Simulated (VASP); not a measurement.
# Gap, carriers and strain in HfO2, part 7 of 8

Wanted: where the band edges of HfO2 lie, how heavy the carriers are and how strain moves the gap. The start is a cell from a database of measured crystal structures.

VASP 6.6.1, plane waves and PAW; the level of theory is named at each step.

So far, least gap on mesh and path (eV): step 3 (bands on a dense mesh, LDA) 3.52; step 5 (bands with spin-orbit coupling, LDA, spin-orbit coupling) 3.51; step 8 (bands on the mesh of the strain series, LDA) 3.52; step 10 (bands of the strained cell, strain hydrostatic -0.5 %, LDA) 3.56.

## 13. Strained cell, atoms relaxed, strain along x -0.5 %

Level of this step: LDA; plane waves and PAW (Hf_pv, O) (VASP).

Input file INCAR:

```
SYSTEM = HfO2
PREC = Accurate
ENCUT = 520
EDIFF = 1E-06
NELM = 100
ISMEAR = 0
SIGMA = 0.02
LREAL = .FALSE.
ALGO = Normal
GGA = CA
NBANDS = 17
LORBIT = 11
LWAVE = .FALSE.
LCHARG = .FALSE.
KPAR = 4
IBRION = 2
NSW = 30
ISIF = 2
EDIFFG = -0.003
```

Input file POSCAR:

```
HfO2
1.0
    0.0000000000      2.5575000000      2.5575000000
    2.5447125000      0.0000000000      2.5575000000
    2.5447125000      2.5575000000      0.0000000000
Hf O
1 2
Direct
    0.0000000000      0.0000000000      0.0000000000
    0.2500000000      0.2500000000      0.2500000000
    0.7500000000      0.7500000000      0.7500000000
```

Input file KPOINTS:

```
Automatic mesh
0
Gamma
10 10 10
0 0 0
```

PAW data sets: Hf_pv and O (LDA family, release 64).

Run with:

```
$ mpirun -np 4 vasp_std
```

Log:

```text
[... set-up lines as in an earlier step ...]
 entering main loop
       N       E                     dE             d eps       ncg     rms          rms(c)
DAV:   1     0.891758263293E+02    0.89176E+02   -0.12755E+04  3468   0.128E+03
DAV:   2    -0.349608823812E+02   -0.12414E+03   -0.12068E+03  4594   0.292E+02
DAV:   3    -0.386025868639E+02   -0.36417E+01   -0.36329E+01  3985   0.462E+01
DAV:   4    -0.386240108200E+02   -0.21424E-01   -0.21414E-01  4619   0.392E+00
[...]
DAV:  10    -0.329291023275E+02    0.27705E-03   -0.25445E-03  4411   0.378E-01    0.780E-02
DAV:  11    -0.329290844959E+02    0.17832E-04   -0.13780E-04  3833   0.911E-02    0.799E-02
DAV:  12    -0.329290853429E+02   -0.84699E-06   -0.95063E-06  4654   0.233E-02
   1 F= -.32929085E+02 E0= -.32929085E+02  d E =-.329291E+02
[...]
reached required accuracy - stopping structural energy minimisation
```

The job ended after 6.2 s (4 MPI ranks of Intel Xeon 6975P-C (Granite Rapids), shared host; peak memory 0.67 GiB).

OUTCAR, selected parts (step 13):

```text
  Total       -3.4827636     -3.9582129     -3.9582129      0.0000000      0.0000000     -0.0000000
  in kB     -167.6233737   -190.5064701   -190.5064701      0.0000000      0.0000000     -0.0000000
  external PRESSURE =    -182.8787713 kB  Pullay stress =       0.0000000 kB

 POSITION                                       TOTAL-FORCE (eV/Angst)
 -----------------------------------------------------------------------------------
      0.00000      0.00000      0.00000         0.000000      0.000000     -0.000000
      1.27236      1.27875      1.27875         0.000000     -0.000000     -0.000000
      3.81707      3.83625      3.83625         0.000000     -0.000000      0.000000
 -----------------------------------------------------------------------------------
    total drift:                                0.000000      0.000000      0.000000

  FREE ENERGIE OF THE ION-ELECTRON SYSTEM (eV)
  ---------------------------------------------------
  free  energy   TOTEN  =       -32.9290853429 eV

  energy  without entropy=      -32.9290853429  energy(sigma->0) =      -32.92908534

[... 1 part as in an earlier step ...]

[... 3 further parts left out ...]
[key lines of the parts left out:]
E-fermi :   4.0459
```

The run keeps the 16 symmetry operations of its start, so it cannot find a distortion of lower symmetry.

The forces vanish from the start, and no atom moves.

## 14. Bands of the strained cell, strain along x -0.5 %

Changes to INCAR since step 13:

```diff
@@ -10,3 +10,3 @@
 GGA = CA
-NBANDS = 17
+NBANDS = 24
 LORBIT = 11
@@ -15,5 +15,2 @@
 KPAR = 4
-IBRION = 2
-NSW = 30
 ISIF = 2
-EDIFFG = -0.003
```

POSCAR is that of step 13.

KPOINTS is that of step 13.

Input file KPOINTS_OPT:

```
Line mode
16
Line-mode
Reciprocal
  0.00000000   0.00000000   0.00000000 GAMMA
  0.50000000   0.00000000   0.50000000 X

  0.50000000   0.00000000   0.50000000 X
  0.75251888   0.25251888   0.50000000 Y

  0.75251888   0.25251888   0.50000000 Y
  0.75251888   0.37625944   0.37625944 S

  0.75251888   0.37625944   0.37625944 S
  0.00000000   0.00000000   0.00000000 GAMMA

  0.00000000   0.00000000   0.00000000 GAMMA
  0.00000000  -0.50000000  -0.50000000 Z

  0.00000000  -0.50000000  -0.50000000 Z
  0.24748112  -0.37625944  -0.37625944 S1

  0.24748112  -0.37625944  -0.37625944 S1
  0.50000000   0.00000000   0.00000000 N

  0.50000000   0.00000000   0.00000000 N
  0.50000000  -0.25000000   0.25000000 P

  0.50000000  -0.25000000   0.25000000 P
  0.24748112  -0.50000000  -0.25251888 Y1

  0.24748112  -0.50000000  -0.25251888 Y1
  0.00000000  -0.50000000  -0.50000000 Z

  0.50000000   0.00000000   0.50000000 X
  0.50000000  -0.25000000   0.25000000 P
```

Run with:

```
$ mpirun -np 4 vasp_std
```

Log:

```text
[... set-up lines as in an earlier step ...]
 entering main loop
       N       E                     dE             d eps       ncg     rms          rms(c)
DAV:   1     0.813787019704E+02    0.81379E+02   -0.11934E+04  4912   0.908E+02
DAV:   2    -0.349852088924E+02   -0.11636E+03   -0.11148E+03  6024   0.241E+02
DAV:   3    -0.386107163813E+02   -0.36255E+01   -0.36153E+01  5984   0.354E+01
DAV:   4    -0.386240944730E+02   -0.13378E-01   -0.13378E-01  5424   0.243E+00
[...]
DAV:  11    -0.329290867753E+02    0.36966E-04   -0.16033E-04  5112   0.900E-02    0.181E-01
DAV:  12    -0.329290852747E+02    0.15007E-05   -0.51153E-06  5928   0.144E-02    0.268E-02
DAV:  13    -0.329290853627E+02   -0.88026E-07   -0.16001E-07  2904   0.266E-03
   1 F= -.32929085E+02 E0= -.32929085E+02  d E =-.311791E-24
 Start KPOINTS_OPT (optional k-point list driver)
k-point batch [1-102\176]
       N       E                     dE             ncg
DAV:   1    -0.784830546584E+04   -0.79452E+05     4904
DAV:   2    -0.193728661790E+05   -0.11525E+05     6160
DAV:   3    -0.197560108359E+05   -0.38314E+03     5688
DAV:   4    -0.197574865919E+05   -0.14758E+01     5624
DAV:   5    -0.197574936869E+05   -0.70950E-02     5832
DAV:   6    -0.197574937402E+05   -0.53367E-04     5544
DAV:   7    -0.197574937407E+05   -0.46328E-06     4208
k-point batch [103-176\176]
       N       E                     dE             ncg
DAV:   1     0.189293698159E+05   -0.70352E+05     3552
DAV:   2     0.105670094306E+05   -0.83624E+04     4512
DAV:   3     0.102893308214E+05   -0.27768E+03     4064
DAV:   4     0.102882475845E+05   -0.10832E+01     4136
DAV:   5     0.102882421110E+05   -0.54735E-02     4152
DAV:   6     0.102882420668E+05   -0.44199E-04     4112
DAV:   7     0.102882420663E+05   -0.40700E-06     3040
```

It took 15 s on 4 MPI ranks; peak memory 0.88 GiB; 58 s of CPU time.

Parts of OUTCAR (step 14):

```text
  Total       -3.4801087     -3.9555842     -3.9555842      0.0000000      0.0000000      0.0000000
  in kB     -167.4955963   -190.3799496   -190.3799496      0.0000000      0.0000000      0.0000000
  external PRESSURE =    -182.7518318 kB  Pullay stress =       0.0000000 kB

 POSITION                                       TOTAL-FORCE (eV/Angst)
 -----------------------------------------------------------------------------------
      0.00000      0.00000      0.00000         0.000000      0.000000     -0.000000
      1.27236      1.27875      1.27875        -0.000000      0.000000      0.000000
      3.81707      3.83625      3.83625         0.000000     -0.000000     -0.000000
 -----------------------------------------------------------------------------------
    total drift:                                0.000000      0.000000      0.000000

  FREE ENERGIE OF THE ION-ELECTRON SYSTEM (eV)
  ---------------------------------------------------
  free  energy   TOTEN  =       -32.9290853627 eV

  energy  without entropy=      -32.9290853627  energy(sigma->0) =      -32.92908536

[... 1 part as in an earlier step ...]

[... 2 further parts left out ...]
[key lines of the parts left out:]
E-fermi :   4.0366
```

The electronic bands at the labelled points (eV, zero at the valence-band top; v1 is the highest filled band, c1 the lowest empty one):

| point | v4 | v3 | v2 | v1 | c1 | c2 | c3 | c4 |
| --- | --- | --- | --- | --- | --- | --- | --- | --- |
| Γ | -5.31 | -0.66 | -0.66 | -0.59 | 3.57 | 3.62 | 5.48 | 10.06 |
| 0.47 of the way | -3.82 | -3.32 | -0.70 | -0.64 | 4.21 | 4.23 | 7.64 | 8.58 |
| X | -3.45 | -1.59 | -1.50 | -0.05 | 3.50 | 5.18 | 6.33 | 7.83 |
| 0.47 of the way | -3.23 | -1.86 | -1.45 | -0.14 | 3.89 | 5.12 | 6.42 | 7.47 |
| Y | -2.60 | -2.55 | -1.40 | -0.23 | 4.52 | 4.85 | 6.80 | 6.82 |
| 0.47 of the way | -2.98 | -2.32 | -1.37 | -0.28 | 4.26 | 5.00 | 6.69 | 7.09 |
| S | -3.37 | -2.25 | -1.34 | -0.33 | 4.03 | 5.12 | 6.67 | 7.25 |
| 0.47 of the way | -3.07 | -2.95 | -2.42 | -0.60 | 4.05 | 4.80 | 6.97 | 7.98 |
| Γ | -5.31 | -0.66 | -0.66 | -0.59 | 3.57 | 3.62 | 5.48 | 10.06 |
| 0.47 of the way | -3.79 | -3.30 | -0.69 | -0.69 | 4.20 | 4.23 | 7.63 | 8.60 |
| Z | -3.47 | -1.57 | -1.57 | 0.00 | 3.50 | 5.18 | 6.41 | 7.88 |
| 0.47 of the way | -3.45 | -1.73 | -1.51 | -0.06 | 3.69 | 5.16 | 6.45 | 7.65 |
| S1 | -3.37 | -2.25 | -1.34 | -0.33 | 4.03 | 5.12 | 6.67 | 7.25 |
| 0.47 of the way | -3.86 | -2.16 | -1.59 | -1.22 | 4.22 | 4.75 | 6.72 | 7.88 |
| N | -3.07 | -2.75 | -1.85 | -1.85 | 4.30 | 4.32 | 6.70 | 8.69 |
| 0.47 of the way | -3.57 | -2.19 | -1.51 | -1.32 | 4.33 | 4.66 | 6.69 | 7.85 |
| P | -2.55 | -2.55 | -1.45 | -0.26 | 4.57 | 4.81 | 6.76 | 6.76 |
| 0.53 of the way | -3.34 | -2.26 | -1.33 | -0.39 | 4.05 | 5.11 | 6.62 | 7.24 |
| Y1 | -2.60 | -2.55 | -1.40 | -0.23 | 4.52 | 4.85 | 6.80 | 6.82 |
| 0.47 of the way | -3.20 | -1.91 | -1.49 | -0.11 | 3.96 | 5.11 | 6.51 | 7.39 |
| Z | -3.47 | -1.57 | -1.57 | 0.00 | 3.50 | 5.18 | 6.41 | 7.88 |
| jump to X | -3.45 | -1.59 | -1.50 | -0.05 | 3.50 | 5.18 | 6.33 | 7.83 |
| 0.47 of the way | -3.25 | -1.78 | -1.53 | -0.14 | 3.88 | 5.12 | 6.41 | 7.43 |
| P | -2.55 | -2.55 | -1.45 | -0.26 | 4.57 | 4.81 | 6.76 | 6.76 |

Of the projections kept (Hf, O), the largest for each band there; the rest of the weight can lie on other orbitals:

| point | v4 | v3 | v2 | v1 | c1 | c2 | c3 | c4 |
| --- | --- | --- | --- | --- | --- | --- | --- | --- |
| Γ | O 0.64 | O 0.95 | O 0.95 | O 0.95 | Hf 1.00 | Hf 1.00 | O 0.52 | Hf 0.68 |
| X | O 0.77 | O 0.75 | O 0.75 | O 1.00 | Hf 0.83 | Hf 1.00 | Hf 0.86 | Hf 0.80 |
| Y | O 0.77 | O 0.77 | O 0.74 | O 1.00 | Hf 0.72 | Hf 0.97 | Hf 0.85 | Hf 0.86 |
| S | O 0.76 | O 0.73 | O 0.79 | O 0.97 | Hf 0.80 | Hf 0.94 | Hf 0.85 | Hf 0.84 |
| Γ | O 0.64 | O 0.95 | O 0.95 | O 0.95 | Hf 1.00 | Hf 1.00 | O 0.52 | Hf 0.68 |
| Z | O 0.77 | O 0.75 | O 0.75 | O 1.00 | Hf 0.83 | Hf 1.00 | Hf 0.86 | Hf 0.80 |

For the least gap on mesh and path, step 8 gave 3.52 eV; this run, with strain along x -0.5 %, gives 3.50 eV.

## 15. Strained cell, atoms relaxed, strain along x 0.5 %

Changes to INCAR since step 14:

```diff
@@ -10,3 +10,3 @@
 GGA = CA
-NBANDS = 24
+NBANDS = 17
 LORBIT = 11
@@ -15,2 +15,5 @@
 KPAR = 4
+IBRION = 2
+NSW = 30
 ISIF = 2
+EDIFFG = -0.003
```

Input file POSCAR:

```
HfO2
1.0
    0.0000000000      2.5575000000      2.5575000000
    2.5702875000      0.0000000000      2.5575000000
    2.5702875000      2.5575000000      0.0000000000
Hf O
1 2
Direct
    0.0000000000      0.0000000000      0.0000000000
    0.2500000000      0.2500000000      0.2500000000
    0.7500000000      0.7500000000      0.7500000000
```

KPOINTS is that of step 14.

Run with:

```
$ mpirun -np 4 vasp_std
```

Log:

```text
[... set-up lines as in an earlier step ...]
 entering main loop
       N       E                     dE             d eps       ncg     rms          rms(c)
DAV:   1     0.886528915851E+02    0.88653E+02   -0.12616E+04  3468   0.127E+03
DAV:   2    -0.347872008744E+02   -0.12344E+03   -0.12046E+03  4518   0.295E+02
DAV:   3    -0.385817913115E+02   -0.37946E+01   -0.37839E+01  4131   0.468E+01
DAV:   4    -0.386031766324E+02   -0.21385E-01   -0.21381E-01  4486   0.393E+00
[...]
DAV:  11    -0.328892613150E+02    0.19269E-04   -0.14168E-04  3807   0.923E-02    0.773E-02
DAV:  12    -0.328892623238E+02   -0.10088E-05   -0.10000E-05  4600   0.238E-02    0.290E-02
DAV:  13    -0.328892623294E+02   -0.56691E-08   -0.26416E-07  2060   0.470E-03
   1 F= -.32889262E+02 E0= -.32889262E+02  d E =-.328893E+02
[...]
reached required accuracy - stopping structural energy minimisation
```

The job ended after 6.4 s (4 MPI ranks; peak memory 0.67 GiB; 24 s of CPU time).

Parts of OUTCAR (step 15):

```text
  Total       -4.5770789     -4.1050460     -4.1050460     -0.0000000      0.0000000      0.0000000
  in kB     -218.1001642   -195.6075555   -195.6075555     -0.0000000      0.0000000      0.0000000
  external PRESSURE =    -203.1050917 kB  Pullay stress =       0.0000000 kB

 POSITION                                       TOTAL-FORCE (eV/Angst)
 -----------------------------------------------------------------------------------
      0.00000      0.00000      0.00000         0.000000      0.000000      0.000000
      1.28514      1.27875      1.27875        -0.000000     -0.000000     -0.000000
      3.85543      3.83625      3.83625         0.000000      0.000000      0.000000
 -----------------------------------------------------------------------------------
    total drift:                                0.000000      0.000000      0.000000

  FREE ENERGIE OF THE ION-ELECTRON SYSTEM (eV)
  ---------------------------------------------------
  free  energy   TOTEN  =       -32.8892623294 eV

  energy  without entropy=      -32.8892623294  energy(sigma->0) =      -32.88926233

[... 2 parts as in an earlier step ...]

[... 2 further parts left out ...]
[key lines of the parts left out:]
E-fermi :   3.9104
```

The forces vanish from the start, and no atom moves.

## 16. Bands of the strained cell, strain along x 0.5 %

Changes to INCAR since step 15:

```diff
@@ -10,3 +10,3 @@
 GGA = CA
-NBANDS = 17
+NBANDS = 24
 LORBIT = 11
@@ -15,5 +15,2 @@
 KPAR = 4
-IBRION = 2
-NSW = 30
 ISIF = 2
-EDIFFG = -0.003
```

POSCAR is that of step 15.

KPOINTS is that of step 15.

Input file KPOINTS_OPT:

```
Line mode
16
Line-mode
Reciprocal
  0.00000000   0.00000000   0.00000000 GAMMA
 -0.50000000  -0.50000000   0.00000000 X

 -0.50000000  -0.50000000   0.00000000 X
 -0.74751863  -0.50000000  -0.24751863 Y

 -0.74751863  -0.50000000  -0.24751863 Y
 -0.74751863  -0.37375931  -0.37375931 S

 -0.74751863  -0.37375931  -0.37375931 S
  0.00000000   0.00000000   0.00000000 GAMMA

  0.00000000   0.00000000   0.00000000 GAMMA
  0.00000000   0.50000000   0.50000000 Z

  0.00000000   0.50000000   0.50000000 Z
 -0.25248137   0.37375931   0.37375931 S1

 -0.25248137   0.37375931   0.37375931 S1
 -0.50000000   0.00000000   0.00000000 N

 -0.50000000   0.00000000   0.00000000 N
 -0.50000000  -0.25000000   0.25000000 P

 -0.50000000  -0.25000000   0.25000000 P
 -0.25248137   0.24751863   0.50000000 Y1

 -0.25248137   0.24751863   0.50000000 Y1
  0.00000000   0.50000000   0.50000000 Z

 -0.50000000  -0.50000000   0.00000000 X
 -0.50000000  -0.25000000   0.25000000 P
```

Run with:

```
$ mpirun -np 4 vasp_std
```

Log:

```text
[... set-up lines as in an earlier step ...]
 entering main loop
       N       E                     dE             d eps       ncg     rms          rms(c)
DAV:   1     0.817241876449E+02    0.81724E+02   -0.11769E+04  4896   0.902E+02
DAV:   2    -0.350291914763E+02   -0.11675E+03   -0.11166E+03  6080   0.243E+02
DAV:   3    -0.385904255373E+02   -0.35612E+01   -0.35512E+01  5888   0.352E+01
DAV:   4    -0.386032565649E+02   -0.12831E-01   -0.12831E-01  5464   0.240E+00
[...]
DAV:  11    -0.328892637393E+02    0.43562E-04   -0.17165E-04  5104   0.929E-02    0.184E-01
DAV:  12    -0.328892622313E+02    0.15081E-05   -0.57519E-06  5928   0.152E-02    0.241E-02
DAV:  13    -0.328892623306E+02   -0.99382E-07   -0.14494E-07  2944   0.252E-03
   1 F= -.32889262E+02 E0= -.32889262E+02  d E =-.314129E-60
 Start KPOINTS_OPT (optional k-point list driver)
k-point batch [1-102\176]
       N       E                     dE             ncg
DAV:   1    -0.811855986522E+04   -0.78714E+05     4904
DAV:   2    -0.195475211153E+05   -0.11429E+05     6184
DAV:   3    -0.199289864514E+05   -0.38147E+03     5720
DAV:   4    -0.199304669505E+05   -0.14805E+01     5648
DAV:   5    -0.199304742836E+05   -0.73332E-02     5784
DAV:   6    -0.199304743406E+05   -0.56950E-04     5600
DAV:   7    -0.199304743411E+05   -0.51194E-06     4216
k-point batch [103-176\176]
       N       E                     dE             ncg
DAV:   1     0.185483460252E+05   -0.70531E+05     3560
DAV:   2     0.101621484525E+05   -0.83862E+04     4520
DAV:   3     0.988464152855E+04   -0.27751E+03     3976
DAV:   4     0.988351759751E+04   -0.11239E+01     4208
DAV:   5     0.988351164286E+04   -0.59547E-02     4056
DAV:   6     0.988351159339E+04   -0.49465E-04     4128
DAV:   7     0.988351159293E+04   -0.46775E-06     3152
```

Wall time 15 s (4 MPI ranks); peak memory 0.89 GiB.

From OUTCAR (step 16):

```text
  Total       -4.5765196     -4.1044838     -4.1044838      0.0000000      0.0000000     -0.0000000
  in kB     -218.0735176   -195.5807652   -195.5807652      0.0000000      0.0000000     -0.0000000
  external PRESSURE =    -203.0783494 kB  Pullay stress =       0.0000000 kB

 POSITION                                       TOTAL-FORCE (eV/Angst)
 -----------------------------------------------------------------------------------
      0.00000      0.00000      0.00000        -0.000000      0.000000     -0.000000
      1.28514      1.27875      1.27875         0.000000     -0.000000     -0.000000
      3.85543      3.83625      3.83625        -0.000000      0.000000      0.000000
 -----------------------------------------------------------------------------------
    total drift:                                0.000000      0.000000      0.000000

  FREE ENERGIE OF THE ION-ELECTRON SYSTEM (eV)
  ---------------------------------------------------
  free  energy   TOTEN  =       -32.8892623306 eV

  energy  without entropy=      -32.8892623306  energy(sigma->0) =      -32.88926233

[... 2 parts as in an earlier step ...]

[... 1 further part left out ...]
[key lines of the parts left out:]
E-fermi :   4.0252
```

Within 0.02 Å the cell has space group Fm-3m; at a tight tolerance a small distortion makes it I4/mmm.

## 17. Deformation of the gap

This step: gap under strain, LDA; plane waves and PAW (VASP 6.6.1).

The slopes are differences of the gaps above.

Derived from the runs above.

Linear strain along the axis, or along all three; slopes differ where strain splits an edge or moves it to another point. Gap under strain:

| strain | gap at -0.5 % (eV) | gap unstrained (eV) | gap at +0.5 % (eV) | slope under compression (eV per unit strain) | slope under tension (eV per unit strain) |
| --- | --- | --- | --- | --- | --- |
| hydrostatic | 3.564 | 3.524 | 3.485 | -7.94 | -7.9 |
| along x | 3.501 | 3.524 | 3.492 | 4.68 | -6.44 |

(Part 7 of 8 ends here.)

[Lines on the potential files, build, host, timing and source positions are cut from VASP's logs without a mark.]

[Logs are printed without paths, hosts, clocks, repeated set-up lines and the standing remarks that a program may print on its own settings, such as how far it seeks lower states.]

[Hosts, paths, dates, database ids (printed as entryN), source tags and the programs' standing remarks are cut or masked in the printed files.]

[In band tables of VASP the shares of atoms and orbitals are scaled to a sum of 1 inside the atoms' spheres.]
